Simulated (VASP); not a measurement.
# Which native defect does NbSi2 form most easily?, part 2 of 3

Which native defect is cheapest in NbSi2, and how does that change with the growth condition? The start is a cell from a database of measured crystal structures.

VASP 6.6.1, plane waves and PAW; the level of theory is named at each step.

So far, formation energy of the neutral defect (eV): step 7 (this defect's formation energies, 35 atoms, defect vacancy …) 4.00.

## 8. The defect cell, 35 atoms, defect Si vacancy

This step: LDA; plane waves and PAW (Nb_pv, Si) (VASP 6.6.1).

System of this step: Nb12Si23. The cell holds 35 atoms: 12 Nb and 23 Si. Cell: a = 10.521 Å, b = 10.521 Å, c = 8.099 Å, α = 120.3°, β = 120.3°, γ = 102.9°. It derives from NbSi2. Nearest the centre at fractional (0.163, 0.243, 0.239): Si32 at 2.55 Å, Si19 at 2.55 Å, Nb6 at 2.60 Å, Nb9 at 2.60 Å, Si25 at 2.62 Å, Nb3 at 2.71 Å, Nb1 at 2.71 Å, Nb4 at 2.80 Å.

Contents of INCAR:

```
SYSTEM = Nb12Si23
PREC = Normal
ENCUT = 300
EDIFF = 1E-05
NELM = 120
ISMEAR = 1
SIGMA = 0.2
LREAL = Auto
ALGO = Fast
GGA = CA
NBANDS = 136
LASPH = .TRUE.
LORBIT = 11
LWAVE = .FALSE.
LCHARG = .TRUE.
KPAR = 4
NCORE = 2
IBRION = 2
NSW = 50
ISIF = 2
EDIFFG = -0.03
POTIM = 0.4
MAXMIX = 40
ISYM = 2
```

Contents of POSCAR:

```
Nb12Si23
1.0
   -7.1237943943      4.1129246112      6.5598623299
    7.1237943943     -4.1129246112      6.5598623299
    2.3745981315      4.1129246112     -6.5598623299
Nb Si
12 23
Direct
    0.3333333300      0.0833333300      0.2500000000
    0.8333333300      0.5833333300      0.2500000000
    0.8333333300      0.0833333300      0.7500000000
    0.3333333300      0.5833333300      0.7500000000
    0.6666666700      0.6666666700      0.5000000000
    0.1666666700      0.1666666700      0.5000000000
    0.1666666700      0.6666666700      0.0000000000
    0.6666666700      0.1666666700      0.0000000000
    0.2500000000      0.5000000000      0.2500000000
    0.7500000000      0.0000000000      0.2500000000
    0.7500000000      0.5000000000      0.7500000000
    0.2500000000      0.0000000000      0.7500000000
    0.6630141400      0.7426949500      0.2390424200
    0.6630141400      0.2426949500      0.7390424200
    0.1630141400      0.7426949500      0.7390424200
    0.8369858600      0.4963474700      0.5000000000
    0.3369858600      0.9963474700      0.5000000000
    0.3369858600      0.4963474700      0.0000000000
    0.8369858600      0.9963474700      0.0000000000
    0.5906383900      0.6703191900      0.7609575800
    0.0906383900      0.1703191900      0.7609575800
    0.0906383900      0.6703191900      0.2609575800
    0.5906383900      0.1703191900      0.2609575800
    0.5036525300      0.4239717200      0.7609575800
    0.0036525300      0.9239717200      0.7609575800
    0.0036525300      0.4239717200      0.2609575800
    0.5036525300      0.9239717200      0.2609575800
    0.4963474700      0.8369858600      0.5000000000
    0.9963474700      0.3369858600      0.5000000000
    0.9963474700      0.8369858600      0.0000000000
    0.4963474700      0.3369858600      0.0000000000
    0.4093616100      0.3296808100      0.2390424200
    0.9093616100      0.8296808100      0.2390424200
    0.9093616100      0.3296808100      0.7390424200
    0.4093616100      0.8296808100      0.7390424200
```

Contents of KPOINTS:

```
Automatic mesh
0
Gamma
5 5 5
0 0 0
```

Potentials, in the order of the species: Nb_pv and Si (LDA family, release 64).

The run is started by

```console
$ mpirun -np 8 vasp_std
```

The job ended after 15 min (8 MPI ranks of Intel Xeon 6975P-C (Granite Rapids), shared host; peak memory 5.1 GiB).

Step by step:

```csv
step,energy less that of the first step (eV),largest force (eV/Å)
1,0.0000,0.7875
2,-0.1081,0.5423
3,-0.1702,0.3054
4,-0.2120,0.1462
5,-0.2188,0.1307
6,-0.2286,0.0779
7,-0.2303,0.0733
8,-0.2325,0.0383
9,-0.2328,0.0437
10,-0.2335,0.0223
```

The atoms that moved most (Å):

| atom | dx | dy | dz | length |
| --- | --- | --- | --- | --- |
| Si24 | -0.010 | -0.130 | 0.018 | 0.132 |
| Si26 | -0.117 | 0.056 | -0.018 | 0.131 |
| Si29 | -0.068 | 0.022 | 0.020 | 0.074 |
| Nb4 | 0.062 | 0.033 | 0.003 | 0.070 |
| Si25 | 0.053 | 0.030 | 0.004 | 0.061 |
| Si32 | 0.038 | -0.001 | -0.046 | 0.060 |
| Si19 | 0.010 | 0.040 | 0.042 | 0.059 |
| Si20 | 0.008 | -0.057 | 0.002 | 0.058 |

The relaxed structure:

```cif
data_structure
_symmetry_space_group_name_H-M 'P 1'
_symmetry_Int_Tables_number 1
_cell_length_a 10.5212
_cell_length_b 10.5212
_cell_length_c 8.0986
_cell_angle_alpha 120.333
_cell_angle_beta 120.333
_cell_angle_gamma 102.857
_cell_volume 512.54
loop_
_atom_site_label
_atom_site_type_symbol
_atom_site_fract_x
_atom_site_fract_y
_atom_site_fract_z
_atom_site_occupancy
Nb1 Nb 0.33721 0.08471 0.25411 1
Nb2 Nb 0.83364 0.58382 0.25134 1
Nb3 Nb 0.82998 0.08333 0.74721 1
Nb4 Nb 0.33758 0.59213 0.76253 1
Nb5 Nb 0.66790 0.66573 0.49926 1
Nb6 Nb 0.16519 0.16193 0.50095 1
Nb7 Nb 0.16827 0.66616 0.00100 1
Nb8 Nb 0.66708 0.16625 0.00000 1
Nb9 Nb 0.24953 0.50049 0.24589 1
Nb10 Nb 0.74795 0.99838 0.24873 1
Nb11 Nb 0.74978 0.50117 0.74812 1
Nb12 Nb 0.24706 0.99838 0.74492 1
Si13 Si 0.66397 0.74198 0.23963 1
Si14 Si 0.66536 0.24770 0.74543 1
Si15 Si 0.16206 0.74361 0.73912 1
Si16 Si 0.83830 0.49620 0.49963 1
Si17 Si 0.33651 0.99555 0.49880 1
Si18 Si 0.33760 0.49627 0.99998 1
Si19 Si 0.84504 0.00306 0.00842 1
Si20 Si 0.58383 0.66782 0.75130 1
Si21 Si 0.08805 0.16892 0.76312 1
Si22 Si 0.08977 0.66749 0.25990 1
Si23 Si 0.58936 0.17146 0.25876 1
Si24 Si 0.48918 0.41638 0.73621 1
Si25 Si 0.00760 0.93167 0.77203 1
Si26 Si 0.00912 0.41371 0.25886 1
Si27 Si 0.50522 0.92778 0.26703 1
Si28 Si 0.49830 0.83497 0.50217 1
Si29 Si 0.00057 0.33271 0.49690 1
Si30 Si 0.99990 0.84376 0.00344 1
Si31 Si 0.49614 0.33729 0.00187 1
Si32 Si 0.40567 0.33007 0.24277 1
Si33 Si 0.90655 0.82671 0.23567 1
Si34 Si 0.90877 0.32966 0.73693 1
Si35 Si 0.40893 0.83004 0.73889 1
```

Numbers from this step:

```
electronic cycles       : 93
electrons               : 224
free energy (TOTEN)     : -290.8425 eV
energy at zero smearing : -290.8454 eV
Fermi energy            : 8.497 eV
```

Valence density in the ab plane at fractional z = 0.239, through the centre, with atoms of Nb and Si within 0.45 Å of it. It is the smooth field of the valence electrons, not physical close to the nuclei.

Values in e/Å³, 13 rows by 16 columns, each cell a mean:
```
0.3 0.3 0.3 0.3 0.3 0.3 0.4 0.3 0.3 0.4 0.7 2.7 2.4 0.5 0.3 0.3
0.3 0.2 0.2 0.3 0.3 0.3 0.4 0.3 0.3 0.3 0.3 0.5 0.4 0.4 0.3 0.4
0.2 0.2 0.2 0.3 0.4 0.3 0.3 0.3 0.2 0.3 0.3 0.4 0.4 0.4 0.2 0.3
0.3 0.3 0.4 0.3 0.3 0.3 0.2 0.2 0.2 0.4 0.1 0.3 0.4 0.4 0.4 0.3
0.4 0.1 0.4 0.3 0.3 0.3 0.3 0.3 0.3 0.4 0.4 0.3 0.8 1.9 1.0 0.4
0.4 0.4 0.4 1.1 1.7 0.6 0.3 0.3 0.3 0.3 0.2 0.4 2.3 3.9 1.6 0.3
0.4 0.4 0.7 3.2 3.5 0.9 0.2 0.2 0.3 0.3 0.3 0.3 0.8 1.0 0.4 0.3
0.1 0.4 0.4 1.1 0.9 0.4 0.4 0.4 0.3 0.3 0.3 0.3 0.3 0.2 0.3 0.3
0.3 0.2 0.1 0.1 0.2 0.4 0.1 0.3 0.2 0.2 0.2 0.3 0.3 0.3 0.4 0.4
0.1 0.1 0.0 0.1 0.2 0.4 0.4 0.3 0.2 0.3 0.3 0.3 0.3 0.3 0.3 0.2
0.2 0.1 0.1 0.1 0.2 0.6 0.5 0.3 0.4 0.1 0.4 0.3 0.2 0.3 0.3 0.2
0.3 0.2 0.1 0.2 1.7 3.5 1.7 0.4 0.4 0.3 0.4 0.4 0.5 0.3 0.3 0.3
0.3 0.3 0.3 0.4 1.7 2.7 0.9 0.4 0.4 0.3 0.5 2.4 3.1 0.8 0.3 0.3
```
Columns run along a (10.5 Å), rows up along b (10.5 Å). Atoms in or near the plane, at fractional coordinates: Nb at (0.34, 0.08), Nb at (0.83, 0.58), Nb at (0.25, 0.50), Nb at (0.75, 0.00), Si at (0.66, 0.74), Si at (0.09, 0.67), Si at (0.59, 0.17), Si at (0.01, 0.41), Si at (0.51, 0.93), Si at (0.41, 0.33), Si at (0.91, 0.83).

The run ended after 10 ionic steps, 0.234 eV below its first step, once the forces on the free atoms met EDIFFG = -0.03.

The 10 first neighbours (Nb and Si) lie 2.68 Å from the site on average (2.55 to 2.80) in the perfect crystal and 2.65 Å on average after the relaxation (-0.9 %, spread from 2.49 to 2.87 Å).

## 9. Energies of this defect, 35 atoms, defect vacancy, element Si

This step: point defect, LDA; plane waves and PAW (VASP 6.6.1).

This step runs nothing: it gathers the runs above.

Numbers from this step:

```
formation energy of the neutral defect : 2.849 eV
```

Formation energy:

```
formation energy (eV)  largest move (Å)
                2.849            0.1317
```

The formation energy is the energy of the relaxed defect cell less that of the perfect cell, with each removed atom booked to its reference and each added atom taken from it.

References, in eV an atom: Nb -11.136 (crystal Im-3m) and Si -5.958 (crystal Fd-3m). They were run at the supercell's cutoff and functional, without U, and count both elements from their own phases.

The formation energy is 2.849 eV, and the largest move of an atom 0.13 Å.

## 10. The defect cell, 36 atoms, defect Nb on the Si site

This step: LDA; plane waves and PAW (Nb_pv, Si) (VASP 6.6.1).

System of this step: Nb13Si23. The cell holds 36 atoms: 13 Nb and 23 Si. Cell: a = 10.521 Å, b = 10.521 Å, c = 8.099 Å, α = 120.3°, β = 120.3°, γ = 102.9°. It derives from NbSi2. Nearest the centre at fractional (0.163, 0.243, 0.239): Nb13 at 0.00 Å, Si33 at 2.55 Å, Si20 at 2.55 Å, Nb6 at 2.60 Å, Nb9 at 2.60 Å, Si26 at 2.62 Å, Nb3 at 2.71 Å, Nb1 at 2.71 Å.

Edit INCAR of step 8 so:

```diff
@@ -1,2 +1,2 @@
-SYSTEM = Nb12Si23
+SYSTEM = Nb13Si23
 PREC = Normal
@@ -10,3 +10,3 @@
 GGA = CA
-NBANDS = 136
+NBANDS = 144
 LASPH = .TRUE.
```

Edit POSCAR of step 8 so:

```diff
@@ -1,2 +1,2 @@
-Nb12Si23
+Nb13Si23
 1.0
@@ -6,3 +6,3 @@
 Nb Si
-12 23
+13 23
 Direct
@@ -20,2 +20,3 @@
     0.2500000000      0.0000000000      0.7500000000
+    0.1630141400      0.2426949500      0.2390424200
     0.6630141400      0.7426949500      0.2390424200
```

KPOINTS is that of step 8.

The run is started by

```console
$ mpirun -np 8 vasp_std
```

The job ended after 14 min (8 MPI ranks; peak memory 5.2 GiB).

Relaxation path:

```
step  energy less that of the first step (eV)  largest force (eV/Å)
   1                                   0.0000                2.0309
   2                                  -0.3430                0.5999
   3                                  -0.3607                0.7634
   4                                  -0.4170                0.3800
   5                                  -0.4354                0.1770
   6                                  -0.4467                0.0777
   7                                  -0.4494                0.0853
   8                                  -0.4521                0.0282
```

The atoms that moved most (Å):

```
atom      dx      dy      dz  length
 Nb6  -0.008   0.044  -0.120   0.128
 Nb9   0.035  -0.020   0.099   0.107
Nb13   0.072   0.043  -0.003   0.084
Si22   0.038   0.026  -0.065   0.080
Si33  -0.030   0.038   0.053   0.071
Si20   0.019  -0.032  -0.060   0.070
Si26  -0.049  -0.022   0.002   0.054
Si21  -0.027  -0.046  -0.007   0.054
```

The relaxed structure:

```
Nb Si
1.0
    -7.12379    4.11292    6.55986
     7.12379   -4.11292    6.55986
     2.37460    4.11292   -6.55986
Nb Si
13 23
Direct
  0.33831 0.08477 0.25083
  0.83275 0.58164 0.24844
  0.82681 0.07899 0.74509
  0.33513 0.58726 0.75496
  0.66798 0.66836 0.49982
  0.16280 0.15933 0.50711
  0.16624 0.66776 0.99961
  0.66599 0.16733 0.99984
  0.25513 0.51004 0.25006
  0.75027 0.99953 0.25372
  0.75143 0.50110 0.75024
  0.24918 0.99919 0.74841
  0.16803 0.25264 0.25448
  0.66222 0.74065 0.23646
  0.66425 0.24462 0.74088
  0.16231 0.74191 0.73725
  0.83898 0.49686 0.50168
  0.33696 0.99727 0.49968
  0.33887 0.49625 0.99879
  0.82857 0.99183 0.99621
  0.58452 0.66416 0.74972
  0.08894 0.17103 0.76980
  0.09099 0.67115 0.26120
  0.59432 0.17197 0.26259
  0.49896 0.41922 0.75476
  0.00109 0.91758 0.75171
  0.00572 0.42334 0.25935
  0.50315 0.92386 0.26068
  0.49641 0.83975 0.50128
  0.99669 0.33196 0.49536
  0.99873 0.84243 0.00399
  0.49662 0.33670 0.99962
  0.41796 0.33287 0.24282
  0.90365 0.82369 0.23282
  0.91052 0.33125 0.74125
  0.40955 0.83172 0.73950
```

The run ended after 8 ionic steps, 0.452 eV below its first step, once the forces on the free atoms met EDIFFG = -0.03.

The 10 first neighbours (Nb and Si) lie 2.68 Å from the site on average (2.55 to 2.80) in the perfect crystal and 2.72 Å on average from the atom on it after the relaxation (+1.7 %, spread from 2.64 to 2.78 Å).

## 11. Energies of this defect, 36 atoms, defect substitution, element Si

This step: point defect, LDA; plane waves and PAW (VASP 6.6.1).

No new run; the numbers come from the runs before.

Formation energy:

```
formation energy (eV)  largest move (Å)
                2.307             0.128
```

E_f is E(defect cell) less E(perfect cell), corrected for the atoms exchanged with their references.

References, in eV an atom: Nb -11.136 (crystal Im-3m) and Si -5.958 (crystal Fd-3m). They were run at the supercell's cutoff and functional, without U, and count both elements from their own phases.

The formation energy is 2.307 eV, and the largest move of an atom 0.13 Å.

## 12. Relaxing the defect, 36 atoms, defect Si on the Nb site

This step: LDA; plane waves and PAW (Si, Nb_pv) (VASP 6.6.1).

System of this step: Nb11Si25. The cell holds 36 atoms: 25 Si and 11 Nb. Its edges and angles: a = 10.521 Å, b = 10.521 Å, c = 8.099 Å, α = 120.3°, β = 120.3°, γ = 102.9°. It derives from NbSi2. Nearest the centre at fractional (0.333, 0.083, 0.250): Si1 at 0.00 Å, Si7 at 2.60 Å, Si20 at 2.60 Å, Si13 at 2.60 Å, Si22 at 2.60 Å, Si4 at 2.71 Å, Si15 at 2.71 Å, Si17 at 2.71 Å.

Edit INCAR of step 10 so:

```diff
@@ -1,2 +1,2 @@
-SYSTEM = Nb13Si23
+SYSTEM = Nb11Si25
 PREC = Normal
@@ -10,3 +10,3 @@
 GGA = CA
-NBANDS = 144
+NBANDS = 136
 LASPH = .TRUE.
```

Edit POSCAR of step 10 so:

```diff
@@ -1,2 +1,2 @@
-Nb13Si23
+Nb11Si25
 1.0
@@ -5,17 +5,6 @@
     2.3745981315      4.1129246112     -6.5598623299
-Nb Si
-13 23
+Si Nb
+25 11
 Direct
     0.3333333300      0.0833333300      0.2500000000
-    0.8333333300      0.5833333300      0.2500000000
-    0.8333333300      0.0833333300      0.7500000000
-    0.3333333300      0.5833333300      0.7500000000
-    0.6666666700      0.6666666700      0.5000000000
-    0.1666666700      0.1666666700      0.5000000000
-    0.1666666700      0.6666666700      0.0000000000
-    0.6666666700      0.1666666700      0.0000000000
-    0.2500000000      0.5000000000      0.2500000000
-    0.7500000000      0.0000000000      0.2500000000
-    0.7500000000      0.5000000000      0.7500000000
-    0.2500000000      0.0000000000      0.7500000000
     0.1630141400      0.2426949500      0.2390424200
@@ -44 +33,12 @@
     0.4093616100      0.8296808100      0.7390424200
+    0.8333333300      0.5833333300      0.2500000000
+    0.8333333300      0.0833333300      0.7500000000
+    0.3333333300      0.5833333300      0.7500000000
+    0.6666666700      0.6666666700      0.5000000000
+    0.1666666700      0.1666666700      0.5000000000
+    0.1666666700      0.6666666700      0.0000000000
+    0.6666666700      0.1666666700      0.0000000000
+    0.2500000000      0.5000000000      0.2500000000
+    0.7500000000      0.0000000000      0.2500000000
+    0.7500000000      0.5000000000      0.7500000000
+    0.2500000000      0.0000000000      0.7500000000
```

KPOINTS is that of step 10.

Potentials, in the order of the species: Si and Nb_pv (LDA family, release 64).

The run is started by

```console
$ mpirun -np 8 vasp_std
```

Elapsed: 8 min, on 8 MPI ranks; peak memory 3.7 GiB.

(Continued in part 3 of 3.)

[Lines on the potential files, build, host, timing and source positions are cut from VASP's logs without a mark.]

[Logs are printed without paths, hosts, clocks, repeated set-up lines and the standing remarks that a program may print on its own settings, such as how far it seeks lower states.]

[Hosts, paths, dates, database ids (printed as entryN), source tags and the programs' standing remarks are cut or masked in the printed files.]

[In band tables of VASP the shares of atoms and orbitals are scaled to a sum of 1 inside the atoms' spheres.]

[Runs that stopped without an error message from VASP are left out.]
